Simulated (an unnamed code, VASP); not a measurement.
# Cross-check of RbCl between VASP and the unnamed code

One calculation is typed for both programs; each brings its own data sets and cutoff. How far apart do they land? The cell is taken from a series of runs on this material, whose earlier steps may have relaxed, scaled, displaced or heated it; both programs get it as it stands.

Program: the unnamed code. Level of theory: plane waves, with VASP 6.6.1 beside it; single point at PBEsol. Results are calculated unless marked as measured.

**1. Set-up**

The structure is cubic, space group Fm-3m (No. 225). Conventional cell: a = 6.548 Å, b = 6.548 Å, c = 6.548 Å, α = 90.00°, β = 90.00°, γ = 90.00°. Nearest to Rb lie 6 Cl at 3.27 Å. Nearest to Cl lie 6 Rb at 3.27 Å. Farther neighbours and most contacts between anions are not listed.

**2. The unnamed code: single point, PBEsol**

The unnamed code runs on its default PAW (the set named soft_2) files.

A single point gives forces, pressure and levels at one fixed geometry, so differences don't come from the geometry; what else differs is listed under the comparison.

Input file input.yaml:

```yaml
crystal:
  lattice:
    - [0.0, 3.274, 3.274]
    - [3.274, 0.0, 3.274]
    - [3.274, 3.274, 0.0]
  atoms:
    - { symbol: Rb, position: [0.0, 0.0, 0.0] }
    - { symbol: Cl, position: [0.5, 0.5, 0.5] }
hamiltonian:
  xc: pbesol
  pseudopotentials: { kind: paw }
kpoints:
  mp_grid: { grid: [9, 9, 9] }
scf:
  occupations: { method: gaussian, width: 0.05 }
  n_extra_bands: 4
output:
  forces: true
  stress: true
  eigenvalues: true
  write_density: true
  write_potential: true
  elf: true
  volumetric_format: npy
```

Started as:

```console
$ dft run input.yaml --threads 2 --pin off --max-ram 4608MiB --backend cpu --events-out ev --progress --plain --runs-dir out
```

Numbers of over 12 decimals in the logs are rounded to 6 here.

The program printed:

```text
scf.n_extra_bands = 4 over 8 filled bands (N_el = 16.0): the run solves 12 bands
Engine: dft, aarch64-unknown-linux-gnu
Pseudopotentials: kind: paw
Pseudopotential: Rb, paw, valence charge 9, recommended cutoff 420 eV (normal), Rb.paw
Pseudopotential: Cl, paw, valence charge 7, recommended cutoff 420 eV (normal), Cl.paw
Functional definition: PBEsol
  exchange = pbesol_x
  correlation = pbesol_c
Crystal: 2 atoms, lattice volume = 70.189 Å³
Basis set: ecut = 420 eV, 1363 PW (Γ), exchange–correlation on 64×64×64 points (8 copies of the dense FFT grid, shifted against one another)
Bands: 12, of which v1, the nominal top of the filled ones, is band 8 counted from 1 (7 counted from 0)
Symmetry: 48 space group operations
Space group: Fm-3m (ITA 225), of the structure as read, at distance tolerance 4.1e-5 Å
k-points: 35 of 729
Non-local potential: Rb, projectors of the file, l = 0: 3, l = 1: 2, l = 2: 2
Non-local potential: Cl, projectors of the file, l = 0: 2, l = 1: 2, l = 2: 2
PAW form: soft (Blöchl's): semilocal exchange-correlation on the pseudo side does not see the compensation charge
PAW frozen core: Rb, regenerated for the run's functional, and the local potential with it (the file was generated under x = pbe(κ = 0.804, μ = 0.219515), c = pbe(β = 0.066725))
PAW frozen core: Cl, regenerated for the run's functional, and the local potential with it (the file was generated under x = pbe(κ = 0.804, μ = 0.219515), c = pbe(β = 0.066725))
PAW one-centre angular grid: Rb, 110 points (default); XC on 64 Gauss nodes
PAW one-centre angular grid: Cl, 110 points (default); XC on 64 Gauss nodes
Initial density: superposition of atomic densities (neutral atoms: chi_scale 0, normalization atom), corrected by the library's trained network
Initial wavefunctions: pseudopotential atomic-orbital guess
Functional: x = pbesol(κ = 0.804, μ = 0.123457), c = pbesol(β = 0.046)
SCF iter   1: F=—  HF=-4281.684687 eV  |F-HF|=—  |Δ(HF+E_count)|=         —  Δρ=2.87e-3  dr2=9.18e-3  ethr=1.77e-3  ⟨swp⟩=8.2  Hψ=3009  notcnv=0
preconditioner: auto → none  [insulator: Δε(μ)=4.816 eV  Ē_g=13.664 eV  σ=0.050 eV  W_gap=1.00  n_scr=14 (ndim 8)  ℏωp=16.6 eV  f_vac=0.096  D(μ)=0.00/eV (n_scr^D=0)  ε∞_Penn≈2.5]
SCF iter   2: F=—  HF=-4281.682267 eV  |F-HF|=—  |Δ(HF+E_count)|=   2.42e-3  Δρ=9.39e-4  dr2=3.94e-4  ethr=5.74e-5  ⟨swp⟩=2.0  Hψ=1024  notcnv=0
SCF iter   3: F=—  HF=-4281.682195 eV  |F-HF|=—  |Δ(HF+E_count)|=   7.17e-5  Δρ=4.06e-4  dr2=6.56e-5  ethr=2.47e-6  ⟨swp⟩=2.1  Hψ=541  notcnv=0
SCF iter   4: F=—  HF=-4281.682202 eV  |F-HF|=—  |Δ(HF+E_count)|=   7.24e-6  Δρ=8.29e-5  dr2=3.11e-6  ethr=4.10e-7  ⟨swp⟩=1.1  Hψ=434  notcnv=0
iter 5 did not close the SCF: its close was put off for the readings that it lacked (scf_convergence_deferred on its scf_iter line)
SCF iter   5: F=-4281.682203 eV  HF=-4281.682203 eV  |F-HF|=1.89e-8  |Δ(HF+E_count)|=   3.35e-7  Δρ=8.85e-6  dr2=3.98e-8  ethr=1.94e-8  ⟨swp⟩=2.0  Hψ=607  notcnv=0
SCF iter   6: F=-4281.682203 eV  HF=-4281.682203 eV  |F-HF|=6.22e-10  |Δ(HF+E_count)|=   2.17e-8  Δρ=8.14e-7  dr2=2.29e-10  ethr=2.49e-10  ⟨swp⟩=7.0  Hψ=2659  notcnv=0
SCF 1 converged in 6 iterations: F = -4281.682203 eV  dr2 = 2.29e-10
  greatest PAW one-centre occupation: 0.973 electrons in one spin orbital (limit 2), on the Rb atom at site 0 (counted from 0), in its partial waves of l = 0
SCF converged after 6 iterations
Free energy (F): -4281.682203 eV
Harris-Foulkes:  -4281.682203 eV  (|F-HF|=6.22e-10)
Internal energy: -4281.682203 eV  (E = F + TS)
E sigma→0 (E₀):  -4281.682203 eV
Fermi energy:    3.471622 eV
--- Per-component energies (eV) ---
  E_band       = -105.034113
  E_kinetic    = 354.458057
  E_local      = -804.045465  (includes V_loc(G=0)·N_el)
  E_nonlocal   = 203.574495
  E_hartree    = 217.496229
  E_xc         = -235.945350
  E_vxc        = -258.559774  (∫ρ·V_xc dr)
  E_paw        = -3211.083546  (= ΣΔE_a)
  E_vpaw       = -35.454016  (= ΣTr[D̂ρ^β])
  E_aug_tail   = 0.000093  (compensation charges beyond the density's cutoff)
  E_ewald      = -806.338818
  E_core_change = 0.202103  (= ΣΔE_core)
  E_smearing   = -0.000000  (= −TS)
  E_closure    = 0.000000  (closes the sum)
  Σ components = -4281.682203   (vs F -4281.682203, Δ=0.00e0)
--- Forces (eV/Å), atoms counted from 1 ---
  atom   1  Rb    -0.00000000     0.00000000     0.00000000
  atom   2  Cl     0.00000000    -0.00000000    -0.00000000
  max |Σ_I F_I| component: 1.56e-29 eV/Å
--- Stress (GPa, compression-positive) ---
       -0.036363      -0.000000      -0.000000
        0.000000      -0.036363       0.000000
       -0.000000       0.000000      -0.036363
  P = ⅓ Tr σ = -0.0364 GPa (-0.364 kbar)
--- Band table (eV; the first three rows and the last of 35) ---
  k-point 0: bands = [... 4 lower, -6.8683, 1.0259, 1.0259, 1.0259, 5.9168, 8.9294, 8.9294, 8.9294]
  k-point 1: bands = [... 4 lower, -6.8647, 0.8927, 0.9808, 0.9808, 6.2154, 8.8249, 9.0867, 9.0867]
  k-point 2: bands = [... 4 lower, -6.8556, 0.5960, 0.8705, 0.8705, 6.9782, 8.6997, 9.5453, 9.5453]
  k-point 34: bands = [... 4 lower, -6.8580, 0.5443, 0.7494, 0.8046, 8.3363, 8.8676, 10.1706, 10.6407]
```

The job ended after 2.6 s (2 threads of Arm Neoverse N1, shared host; peak memory 0.31 GiB).

Reading the cycles: dr2 is the Hartree energy of the density residual (eV), the measure of convergence; HF is the Harris–Foulkes estimate of the energy, which meets the free energy F at convergence.

The run ends at a pressure of -0.04 GPa.

**3. VASP: single point, PBEsol**

The same cell, functional, mesh and smearing now go to VASP, with its own data sets and cutoff.

Lines of VASP's logs that name or quote its potential files are left out.

Input file INCAR:

```
SYSTEM = RbCl
PREC = Accurate
ENCUT = 520
EDIFF = 1E-06
NELM = 100
ISMEAR = 0
SIGMA = 0.05
LREAL = .FALSE.
ALGO = Normal
GGA = PS
NBANDS = 14
LORBIT = 11
LWAVE = .FALSE.
LCHARG = .FALSE.
KPAR = 2
ISIF = 2
```

Input file POSCAR:

```
RbCl
1.0
    0.0000000000      3.2740000000      3.2740000000
    3.2740000000      0.0000000000      3.2740000000
    3.2740000000      3.2740000000      0.0000000000
Rb Cl
1 1
Direct
    0.0000000000      0.0000000000      0.0000000000
    0.5000000000      0.5000000000      0.5000000000
```

Input file KPOINTS:

```
Automatic mesh
0
Gamma
9 9 9
0 0 0
```

Potentials, in the order of the species: Rb_sv_GW and Cl_GW (PBE family, release 64).

Started as:

```console
$ mpirun -np 2 vasp_std
```

The program printed:

```text
[banner, memory and clock lines left out]
running    2 mpi-ranks, on    1 nodes
 distrk:  each k-point on    1 cores,    2 groups
 distr:  one band on    1 cores,    1 groups

 POSCAR found type information on POSCAR RbCl
 POSCAR found :  2 types and       2 ions
|                                                                             |
|               ----> ADVICE to this user running VASP <----                  |
|                                                                             |
|     You enforced a specific xc type in the INCAR file but a different       |
|     [... a line on the potential file left out ...]
|     I HOPE YOU KNOW WHAT YOU ARE DOING!                                     |
|                                                                             |

 LDA part: xc-table for (Slater+PW92), standard interpolation
 POSCAR, INCAR and KPOINTS ok, starting setup
 FFT: planning ... GRIDC
 FFT: planning ... GRID_SOFT
 FFT: planning ... GRID
 WAVECAR not read
 entering main loop
       N       E                     dE             d eps       ncg     rms          rms(c)
DAV:   1     0.974651946065E+02    0.97465E+02   -0.64760E+03   980   0.965E+02
DAV:   2    -0.246243571419E+01   -0.99928E+02   -0.90669E+02  1446   0.176E+02
DAV:   3    -0.930595366239E+01   -0.68435E+01   -0.68068E+01  1304   0.536E+01
DAV:   4    -0.957895224518E+01   -0.27300E+00   -0.27292E+00  1724   0.893E+00
DAV:   5    -0.958001505216E+01   -0.10628E-02   -0.10628E-02  1328   0.614E-01    0.346E+00
DAV:   6    -0.915073055362E+01    0.42928E+00   -0.59163E-01  1190   0.439E+00    0.383E+00
DAV:   7    -0.910045268493E+01    0.50278E-01   -0.11964E-01  1286   0.199E+00    0.230E+00
DAV:   8    -0.910360788595E+01   -0.31552E-02   -0.20715E-02  1762   0.109E+00    0.111E+00
DAV:   9    -0.910364029291E+01   -0.32407E-04   -0.23828E-04  1298   0.120E-01    0.133E+00
DAV:  10    -0.910550858308E+01   -0.18683E-02   -0.34590E-03   992   0.422E-01    0.458E-01
DAV:  11    -0.910555712652E+01   -0.48543E-04   -0.24381E-04  1864   0.796E-02    0.307E-01
DAV:  12    -0.910556159663E+01   -0.44701E-05   -0.67558E-06  1250   0.184E-02    0.336E-01
DAV:  13    -0.910559153757E+01   -0.29941E-04   -0.66395E-05   980   0.621E-02    0.194E-01
DAV:  14    -0.910559310507E+01   -0.15675E-05   -0.36563E-06  1476   0.144E-02    0.119E-01
DAV:  15    -0.910559218027E+01    0.92480E-06   -0.19663E-06  1100   0.138E-02
   1 F= -.91055922E+01 E0= -.91055922E+01  d E =-.877059E-20
```

OUTCAR, selected parts (step 3):

```text
ion  position               nearest neighbor table
   1  0.000  0.000  0.000-
   2  0.500  0.500  0.500-

  LATTYP: Found a face centered cubic cell.
 ALAT       =     6.5480000000

 Subroutine GETGRP returns: Found 48 space group operations
 (whereof 48 operations were pure point group operations)

The static configuration has the point symmetry O_h .

 Found     35 irreducible k-points:

   k-points           NKPTS =     35   k-points in BZ     NKDIM =     35   number of bands    NBANDS=     14

   dimension x,y,z NGX =    36 NGY =   36 NGZ =   36
   dimension x,y,z NGXF=    72 NGYF=   72 NGZF=   72

   ENCUT  =  520.0 eV  38.22 Ry    6.18 a.u.   8.61  8.61  8.61*2*pi/ulx,y,z

   NELECT =      16.0000    total number of electrons

 k-points in reciprocal lattice and weights: Automatic mesh
   0.00000000  0.00000000  0.00000000       0.001
   0.11111111  0.00000000  0.00000000       0.011
   0.22222222  0.00000000  0.00000000       0.011
   0.33333333  0.00000000  0.00000000       0.011
   0.44444444  0.00000000  0.00000000       0.011
   0.11111111  0.11111111  0.00000000       0.008
   0.22222222  0.11111111  0.00000000       0.033
   0.33333333  0.11111111  0.00000000       0.033
   0.44444444  0.11111111  0.00000000       0.033
[...]
-0.33333333  0.44444444  0.11111111       0.033
  -0.33333333  0.44444444  0.22222222       0.033

 average (electrostatic) potential at core
       1 -55.3028       2 -84.2197

 E-fermi :  -0.9869

 k-point     1 :       0.0000    0.0000    0.0000
  band No.  band energies     occupation
    ...
      4      -9.1844      2.00000
      5      -9.1844      2.00000
      6      -1.2916      2.00000
      7      -1.2916      2.00000
      8      -1.2916      2.00000
      9       3.5981      0.00000
     10       6.6096      0.00000
     11       6.6096      0.00000
     12       6.6096      0.00000
     13       7.5861      0.00000
    ...

 k-point     2 :       0.1111    0.0000    0.0000
  band No.  band energies     occupation
    ...
      4      -9.1859      2.00000
      5      -9.1807      2.00000
      6      -1.4248      2.00000
      7      -1.3367      2.00000
      8      -1.3367      2.00000
      9       3.8969      0.00000
     10       6.5050      0.00000
     11       6.7669      0.00000
     12       6.7669      0.00000
     13       7.7765      0.00000
    ...

 k-point     3 :       0.2222    0.0000    0.0000
  band No.  band energies     occupation
    ...
      4      -9.1897      2.00000
      5      -9.1717      2.00000
      6      -1.7217      2.00000
      7      -1.4471      2.00000
      8      -1.4471      2.00000
      9       4.6601      0.00000
     10       6.3797      0.00000
     11       7.2257      0.00000
     12       7.2257      0.00000
     13       8.3082      0.00000
    ...

  Total       -0.0266419     -0.0266419     -0.0266419      0.0000000      0.0000000      0.0000000
  in kB       -0.6081485     -0.6081485     -0.6081485      0.0000000      0.0000000      0.0000000
  external PRESSURE =      -0.6081485 kB  Pullay stress =       0.0000000 kB

  energy-cutoff  :      520.00
  volume of cell :       70.19
      direct lattice vectors                 reciprocal lattice vectors
     0.000000000  3.274000000  3.274000000    -0.152718387  0.152718387  0.152718387
     3.274000000  0.000000000  3.274000000     0.152718387 -0.152718387  0.152718387
     3.274000000  3.274000000  0.000000000     0.152718387  0.152718387 -0.152718387

 POSITION                                       TOTAL-FORCE (eV/Angst)
 -----------------------------------------------------------------------------------
      0.00000      0.00000      0.00000        -0.000000     -0.000000      0.000000
      3.27400      3.27400      3.27400         0.000000      0.000000     -0.000000
 -----------------------------------------------------------------------------------
    total drift:                                0.000000      0.000000      0.000000

  FREE ENERGIE OF THE ION-ELECTRON SYSTEM (eV)
  ---------------------------------------------------
  free  energy   TOTEN  =        -9.1055921803 eV

  energy  without entropy=       -9.1055921803  energy(sigma->0) =       -9.10559218

 total charge
# of ion       s       p       d       f       tot
--------------------------------------------------
    1        2.193   5.660   0.054   0.005   7.912
    2        1.569   3.501   0.001   0.000   5.071
--------------------------------------------------
tot          3.762   9.161   0.056   0.005  12.983

[... 3 further parts left out ...]
```

The run ends at a pressure of -0.06 GPa.

**4. Comparison**

Known differences besides the potentials themselves: the cutoff is 420 eV in the unnamed code and 520 eV in VASP; the unnamed code makes its cores anew for this functional, VASP keeps those of its PBE data sets; VASP leaves aspherical gradient terms in its spheres out (LASPH is not set), the unnamed code keeps them. Total energies have different zeros and are not compared.

Both answers:

```
              quantity  unnamed  VASP  difference
        pressure (GPa)   -0.04  -0.06       +0.02
gap on the k mesh (eV)   4.891  4.890      +0.001
```

A gap on the mesh is an upper bound, since the band edges may lie between its points.

**5. Further runs**

Further runs change the set-up of one program: the unnamed code's method, potentials or start, or VASP's data sets, cutoff or form of LDA. The table gives the unnamed code less VASP for each quantity, since a change that brings one quantity closer may part another.

```
                                                          run  pressure (GPa)  gap on the k mesh (eV)
                                                     as above           0.024                  0.0013
VASP with the data sets Rb_sv and Cl_h and a cutoff of 660 eV          -0.043                  0.0033
```

**6. Summary of results**

```yaml
difference_in_gap_on_the_k_mesh_single_point_pbesol: 0.0013 eV
```

**Reading.** The difference in gap on the k mesh is 0.0013 eV (single point, PBEsol), within the 0.08 eV picked in this series as the mark of a large difference. Single point, PBEsol, VASP with the data sets Rb_sv and Cl_h and a cutoff of 660 eV: the difference in pressure goes from 0.024 to -0.043 GPa; the difference in gap on the k mesh goes from 0.0013 to 0.0033 eV. Such differences can come from data sets, numerical settings and the points named under the comparisons, not from the functional's error against experiment.

[Lines on the potential files, build, host, timing and source positions are cut from VASP's logs without a mark.]

[Logs are printed without paths, hosts, clocks, repeated set-up lines and the standing remarks that a program may print on its own settings, such as how far it seeks lower states.]

[Hosts, paths, dates, database ids (printed as entryN), source tags and the programs' standing remarks are cut or masked in the printed files.]
